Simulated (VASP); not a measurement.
# ZrPbO3 (Cmmm) in VASP: further runs

The runs below take ZrPbO3 through single point, with r2SCAN.

Everything below comes from runs of VASP 6.6.1. Logs are shortened: lines on timing, memory, paths and dates and some standing lists are left out, and cuts for length are marked.

## (1) The cell of the first run

It takes space group Cmmm (No. 65, orthorhombic). The conventional cell has a = 5.765 Å, b = 6.000 Å, c = 4.160 Å, α = 90.00°, β = 90.00°, γ = 90.00°. Within 2.8 Å of Zr (site symmetry mmm) lie 6 O at 2.08 Å. Pb (site symmetry mmm) has 12 O at 2.88 to 3.00 Å and 8 Zr at 3.55 to 3.65 Å within 3.8 Å. O (site symmetry mmm) has 2 Zr at 2.08 Å and 4 Pb at 2.88 to 3.00 Å and 8 O at 2.94 Å within 3.1 Å. O (site symmetry 2/m) has 2 Zr at 2.08 Å and 8 O at 2.88 to 3.00 Å and 4 Pb at 2.94 Å within 3.1 Å.

## (2) Single point, r2SCAN (strain -0.0400 x Voigt [0, 0, 0, 1, 0, 0])

POSCAR

```
ZrPbO3
1.0
    4.1595504344      0.0000000000      0.0000000000
    0.0000000000      4.1595504344     -0.0831910087
    0.0000000000     -0.0831910087      4.1595504344
Zr Pb O
1 1 3
Direct
    0.0000000000      0.0000000000      0.0000000000
    0.5000000000      0.5000000000      0.5000000000
    0.5000000000      0.0000000000      0.0000000000
    0.0000000000      0.0000000000      0.5000000000
    0.0000000000      0.5000000000      0.0000000000
```

INCAR.step1

```
SYSTEM = ZrPbO3
PREC     = Accurate       ! precision mode
ENCUT    = 520            ! plane-wave cutoff, eV
ISMEAR   = 0              ! smearing method
SIGMA    = 0.05           ! smearing width, eV
LREAL    = .False.        ! projectors in reciprocal space
LASPH    = .True.         ! aspherical terms in the spheres
NELM     = 80             ! most SCF steps
NBANDS   = 30             ! bands
GGA      = PE             ! functional
ALGO     = Normal         ! electronic algorithm
EDIFF    = 1E-4           ! SCF threshold, eV
LWAVE    = .True.         ! write WAVECAR
LCHARG   = .False.        ! write CHGCAR
```

INCAR.step2

```
SYSTEM = ZrPbO3
PREC     = Accurate       ! precision mode
ENCUT    = 520            ! plane-wave cutoff, eV
EDIFF    = 1E-6           ! SCF threshold, eV
ISMEAR   = 0              ! smearing method
SIGMA    = 0.05           ! smearing width, eV
LREAL    = .False.        ! projectors in reciprocal space
LASPH    = .True.         ! aspherical terms in the spheres
NELM     = 80             ! most SCF steps
ALGO     = Normal         ! electronic algorithm
ISIF     = 2              ! what is computed and relaxed
LWAVE    = .False.        ! write WAVECAR
LCHARG   = .False.        ! write CHGCAR
METAGGA  = R2SCAN         ! meta-GGA
LMIXTAU  = .True.       
NBANDS   = 30             ! bands
ISTART   = 1
```

KPOINTS

```
Automatic mesh
0
Gamma
  6 6 6
  0 0 0
```

Potentials or basis: VASP PAW PBE potentials, release 64 (Zr_sv, Pb_d, O).

Started as:

```sh
cat potpaw_PBE.64/Zr_sv/POTCAR potpaw_PBE.64/Pb_d/POTCAR potpaw_PBE.64/O/POTCAR > POTCAR
cp INCAR.step1 INCAR
mpirun -np 1 vasp_std > vasp.out
cp INCAR.step2 INCAR
mpirun -np 1 vasp_std > vasp.out
```

OUTCAR:

```text
SYSTEM = ZrPbO3
   PREC = Accurate
   ENCUT = 520
   EDIFF = 1E-6
   ISMEAR = 0
   LREAL = .False.
   LASPH = .True.
   NELM = 80
   ISIF = 2
   METAGGA = R2SCAN
   ISTART = 1

 ion  position               nearest neighbor table
   1  0.000  0.000  0.000-   3 2.08   3 2.08   5 2.08   4 2.08   5 2.08   4 2.08   2 3.55   2 3.55
                             2 3.55   2 3.55   2 3.65   2 3.65   2 3.65   2 3.65
   2  0.500  0.500  0.500-   3 2.88   3 2.88   5 2.94   5 2.94   4 2.94   4 2.94   4 2.94   5 2.94
                             5 2.94   4 2.94   3 3.00   3 3.00   1 3.55   1 3.55   1 3.55   1 3.55
   3  0.500  0.000  0.000-   1 2.08   1 2.08   2 2.88   2 2.88   2 3.00   2 3.00
   4  0.000  0.000  0.500-   1 2.08   1 2.08   2 2.94   2 2.94   2 2.94   2 2.94
   5  0.000  0.500  0.000-   1 2.08   1 2.08   2 2.94   2 2.94   2 2.94   2 2.94

  LATTYP: Found a base centered orthorhombic cell.
 ALAT       =     5.7648427849
 B/A-ratio  =     1.0408163265
 C/A-ratio  =     0.7215375318

  Lattice vectors:

 A1 = (   0.0000000000,   4.1595504344,  -0.0831910087)
 A2 = (   0.0000000000,  -0.0831910087,   4.1595504344)
 A3 = (   4.1595504344,   0.0000000000,   0.0000000000)

Analysis of symmetry for initial positions (statically):
=====================================================================
 Subroutine PRICEL returns:
 Original cell was already a primitive cell.

 Routine SETGRP: Setting up the symmetry group for a
 base centered orthorhombic supercell.

 Subroutine GETGRP returns: Found  8 space group operations
 (whereof  8 operations were pure point group operations)
 out of a pool of  8 trial point group operations.

The static configuration has the point symmetry D_2h.

Analysis of symmetry for dynamics (positions and initial velocities):
=====================================================================
 Subroutine PRICEL returns:
 Original cell was already a primitive cell.

 Routine SETGRP: Setting up the symmetry group for a
 base centered orthorhombic supercell.

 Subroutine GETGRP returns: Found  8 space group operations
 (whereof  8 operations were pure point group operations)
 out of a pool of  8 trial point group operations.

The dynamic configuration has the point symmetry D_2h.

 Subroutine INISYM returns: Found  8 space group operations
 (whereof  8 operations are pure point group operations),
 and found     1 'primitive' translations

----------------------------------------------------------------------------------------

                                     Primitive cell

  volume of cell :      71.9392

  direct lattice vectors                    reciprocal lattice vectors
     4.159550434  0.000000000  0.000000000     0.240410596  0.000000000  0.000000000
     0.000000000  4.159550434 -0.083191009     0.000000000  0.240506799  0.004810136
     0.000000000 -0.083191009  4.159550434     0.000000000  0.004810136  0.240506799

  length of vectors
     4.159550434  4.160382261  4.160382261     0.240410596  0.240554896  0.240554896

  position of ions in fractional coordinates (direct lattice)
     0.000000000  0.000000000  0.000000000
     0.500000000  0.500000000  0.500000000
     0.500000000  0.000000000  0.000000000
     0.000000000  0.000000000  0.500000000
     0.000000000  0.500000000  0.000000000

  ion indices of the primitive-cell ions
   primitive index   ion index
                 1           1
                 2           2
                 3           3
                 4           4
                 5           5

----------------------------------------------------------------------------------------

 KPOINTS: Automatic mesh

Automatic generation of k-mesh.
 Grid dimensions read from file:
 generate k-points for:    6    6    6

 Generating k-lattice:

  Cartesian coordinates                     Fractional coordinates (reciprocal lattice)
     0.040068433  0.000000000  0.000000000     0.166666667  0.000000000  0.000000000
     0.000000000  0.040084466  0.000801689     0.000000000  0.166666667  0.000000000
     0.000000000  0.000801689  0.040084466     0.000000000  0.000000000  0.166666667

  Length of vectors
     0.040068433  0.040092483  0.040092483

  Shift w.r.t. Gamma in fractional coordinates (k-lattice)
     0.000000000  0.000000000  0.000000000

 Subroutine IBZKPT returns following result:
 ===========================================

 Found     52 irreducible k-points:

 Following reciprocal coordinates:
            Coordinates               Weight
  0.000000  0.000000  0.000000      1.000000
  0.166667  0.000000  0.000000      2.000000
  0.333333  0.000000  0.000000      2.000000
  0.500000  0.000000  0.000000      1.000000
  0.000000  0.166667  0.000000      4.000000
  0.166667  0.166667  0.000000      8.000000
[... 16 lines left out ...]
  0.333333  0.333333  0.166667      8.000000
  0.500000  0.333333  0.166667      4.000000
 [... further k-points ...]
   k-points           NKPTS =     52   k-points in BZ     NKDIM =     52   number of bands    NBANDS=     30
   number of dos      NEDOS =    301   number of ions     NIONS =      5
   total plane-waves  NPLWV =  32768
   dimension x,y,z NGX =    32 NGY =   32 NGZ =   32
   dimension x,y,z NGXF=    64 NGYF=   64 NGZF=   64
   ions per type =               1   1   3
   NGX,Y,Z   is equivalent  to a cutoff of  12.79, 12.79, 12.79 a.u.
   NGXF,Y,Z  is equivalent  to a cutoff of  25.58, 25.57, 25.57 a.u.
 SYSTEM =  ZrPbO3
   PREC   = accura    normal or accurate (medium, high low for compatibility)
   ISTART =      1    job   : 0-new  1-cont  2-samecut
   ICHARG =      0    charge: 1-file 2-atom 10-const
   ISPIN  =      1    spin polarized calculation?
   LNONCOLLINEAR =      F non collinear calculations
   LSORBIT =      F    spin-orbit coupling
   LASPH  =      T    aspherical Exc in radial PAW
   ENCUT  =  520.0 eV  38.22 Ry    6.18 a.u.   7.73  7.74  7.74*2*pi/ulx,y,z
   NELM   =     80;   NELMIN=  2; NELMDL=  0     # of ELM steps
   EDIFF  = 0.1E-05   stopping-criterion for ELM
   LREAL  =      F    real-space projection
   EDIFFG = 0.1E-04   stopping-criterion for IOM
   NSW    =      0    number of steps for IOM
   IBRION =     -1    ionic relax: 0-MD 1-quasi-New 2-CG
   NFREE  =      0    steps in history (QN), initial steepest desc. (CG)
   ISIF   =      2    stress and relaxation
   ISYM   =      2    0-nonsym 1-usesym 2-fastsym
   POTIM  = 0.5000    time-step for ionic-motion
   TEBEG  =    0.0;   TEEND  =   0.0 temperature during run
   PSTRESS=    0.0 pullay stress
   NELECT =      44.0000    total number of electrons
   NUPDOWN=      -1.0000    fix difference up-down
   EMIN   =  10.00;   EMAX   =-10.00  energy-range for DOS
   EFERMI =   0.00;   METHOD = LEGACY
   ISMEAR =     0;   SIGMA  =   0.05  broadening in eV -4-tet -1-fermi 0-gaus
   EFERMI_NEDOS =   21; number of points for ismear=-14 and -15
   IALGO  =     38    algorithm
   IMIX   =      4    mixing-type and parameters
     AMIX     =   0.40;   BMIX     =  1.00
     AMIX_MAG =   1.60;   BMIX_MAG =  1.00
  volume/ion in A,a.u.               =      14.39        97.09
  Fermi-wavevector in a.u.,A,eV,Ry     =   1.389645  2.626049 26.274396  1.931114
  Thomas-Fermi vector in A             =   2.513656
   LORBIT       =      0    0 simple, 1 ext, 2 COOP (PROOUT), +10 PAW based schemes
   METAGGA = R2SCAN    functional components
   LHFCALC =     F    Hartree Fock is set to
   AEXX    =    0.0000 exact exchange contribution
   IVDW    =     0    specifies the selected vdW correction
   LEPSILON=     F    determine dielectric tensor
   LRPA    =     F    only Hartree local field effects (RPA)
 non-spin polarized calculation
 Gauss-broadening in eV      SIGMA  =   0.05
  energy-cutoff  :      520.00
  volume of cell :       71.94
 maximum number of plane-waves:      1954
 NGX is ok and might be reduce to    32
   NGX = 15   NGY = 15   NGZ = 15

 number of electron      44.0000006 magnetization

 Free energy of the ion-electron system (eV)
  ---------------------------------------------------
  ext. energy  EPLUGINS =         0.00000000
  ---------------------------------------------------
  free energy    TOTEN  =      -110.33610638 eV

  energy without entropy =     -110.33610638  energy(sigma->0) =     -110.33610638

 E-fermi :   5.4671     XC(G=0): -11.5827

 val. band max:        5.1594198648   @ k =   0.0000   0.5000   0.5000
 cond. band min:       7.9027098882   @ k =   0.5000   0.0000   0.0000
 fundamental gap:      2.7432900233
 Fermi energy:         5.4670567083

 k-point     1 :       0.0000    0.0000    0.0000
  band No.  band energies     occupation
      1     -43.3121      2.00000
      2     -20.7891      2.00000
      3     -20.7703      2.00000
      4     -20.7481      2.00000
      5     -12.6014      2.00000
      6     -12.1901      2.00000
[... 22 lines left out ...]
     29      13.1909      0.00000
     30      13.2012      0.00000

 k-point     2 :       0.1667    0.0000    0.0000
  band No.  band energies     occupation
      1     -43.3110      2.00000
      2     -20.8547      2.00000
      3     -20.7874      2.00000
      4     -20.7464      2.00000
      5     -12.4965      2.00000
      6     -12.1429      2.00000
[... 22 lines left out ...]
     29      13.2245      0.00000
     30      14.1098      0.00000

 k-point     3 :       0.3333    0.0000    0.0000
  band No.  band energies     occupation
      1     -43.3089      2.00000
      2     -21.0144      2.00000
      3     -20.7841      2.00000
      4     -20.7431      2.00000
      5     -12.3850      2.00000
      6     -12.0800      2.00000
[... 22 lines left out ...]
     29      13.2745      0.00000
     30      15.4504      0.00000

 k-point     4 :       0.5000    0.0000    0.0000
  band No.  band energies     occupation
      1     -43.3078      2.00000
      2     -21.0902      2.00000
      3     -20.7825      2.00000
      4     -20.7414      2.00000
      5     -12.3459      2.00000
      6     -12.0446      2.00000
[... 616 lines left out ...]
     29      14.5879      0.00000
     30      16.0231      0.00000

 k-point    23 :       0.3333    0.3333    0.1667
  band No.  band energies     occupation
      1     -43.3046      2.00000
      2     -21.0055      2.00000
      3     -21.0032      2.00000
      4     -20.8401      2.00000
      5     -12.0522      2.00000
      6     -11.4938      2.00000
[... 22 lines left out ...]
     29      15.1957      0.00000
     30      16.9799      0.00000

 k-point    24 :       0.5000    0.3333    0.1667
  band No.  band energies     occupation
      1     -43.3036      2.00000
      2     -21.0801      2.00000
      3     -21.0013      2.00000
      4     -20.8382      2.00000
      5     -12.0700      2.00000
      6     -11.4730      2.00000
[... 22 lines left out ...]
     29      15.2259      0.00000
     30      17.5415      0.00000

 [... further k-points ...]

------------------------ aborting loop because EDIFF is reached ----------------------------------------

  FORCE on cell =-STRESS in cart. coord.  units (eV):
  Direction    XX          YY          ZZ          XY          YZ          ZX
  --------------------------------------------------------------------------------------
  -------------------------------------------------------------------------------------
  Total        0.1472809      0.1400134      0.1400134      0.0000000      1.2563985      0.0000000
  in kB        3.2801342      3.1182783      3.1182783      0.0000000     27.9816017      0.0000000
  external PRESSURE =       3.1722303 kB  Pullay stress =       0.0000000 kB

 VOLUME and BASIS-vectors are now :
 -----------------------------------------------------------------------------
  energy-cutoff  :      520.00
  volume of cell :       71.94
      direct lattice vectors                 reciprocal lattice vectors
     4.159550434  0.000000000  0.000000000     0.240410596  0.000000000  0.000000000
     0.000000000  4.159550434 -0.083191009     0.000000000  0.240506799  0.004810136
     0.000000000 -0.083191009  4.159550434     0.000000000  0.004810136  0.240506799

 POSITION                                       TOTAL-FORCE (eV/Angst)
 -----------------------------------------------------------------------------------
      0.00000      0.00000      0.00000         0.000000     -0.000000      0.000000
      2.07978      2.03818      2.03818         0.000000     -0.000000      0.000000
      2.07978      0.00000      0.00000         0.000000      0.000000      0.000000
      0.00000     -0.04160      2.07978         0.000000     -0.000000      0.000000
      0.00000      2.07978     -0.04160         0.000000     -0.000000      0.000000
 -----------------------------------------------------------------------------------
    total drift:                                0.000000      0.000000     -0.000000

  FREE ENERGIE OF THE ION-ELECTRON SYSTEM (eV)
  ---------------------------------------------------
  free  energy   TOTEN  =      -110.3361063815 eV

  energy  without entropy=     -110.3361063815  energy(sigma->0) =     -110.33610638
```

Wall time 3.4 min (1 thread of Intel Xeon Platinum 8259CL at 2.50GHz (Skylake/Cascade Lake), shared host); peak memory 0.26 GiB.

Results:

```
Free energy            : -110.3361 eV
Pressure               : 0.3 GPa
Band gap on the k mesh : 2.74 eV (least direct gap 2.81 eV)
```

Stress tensor (GPa, compression positive):
```
0.33 0.00 0.00
0.00 0.31 2.80
0.00 2.80 0.31
```

Caveat: the cell differs from its parent crystal (strain -0.0400 x Voigt [0, 0, 0, 1, 0, 0]); the PAW data sets were made with another functional, which shifts forces and pressure a little; spin-orbit coupling is left out, which moves the levels of the heavy elements.

[end of part 1 of 2]
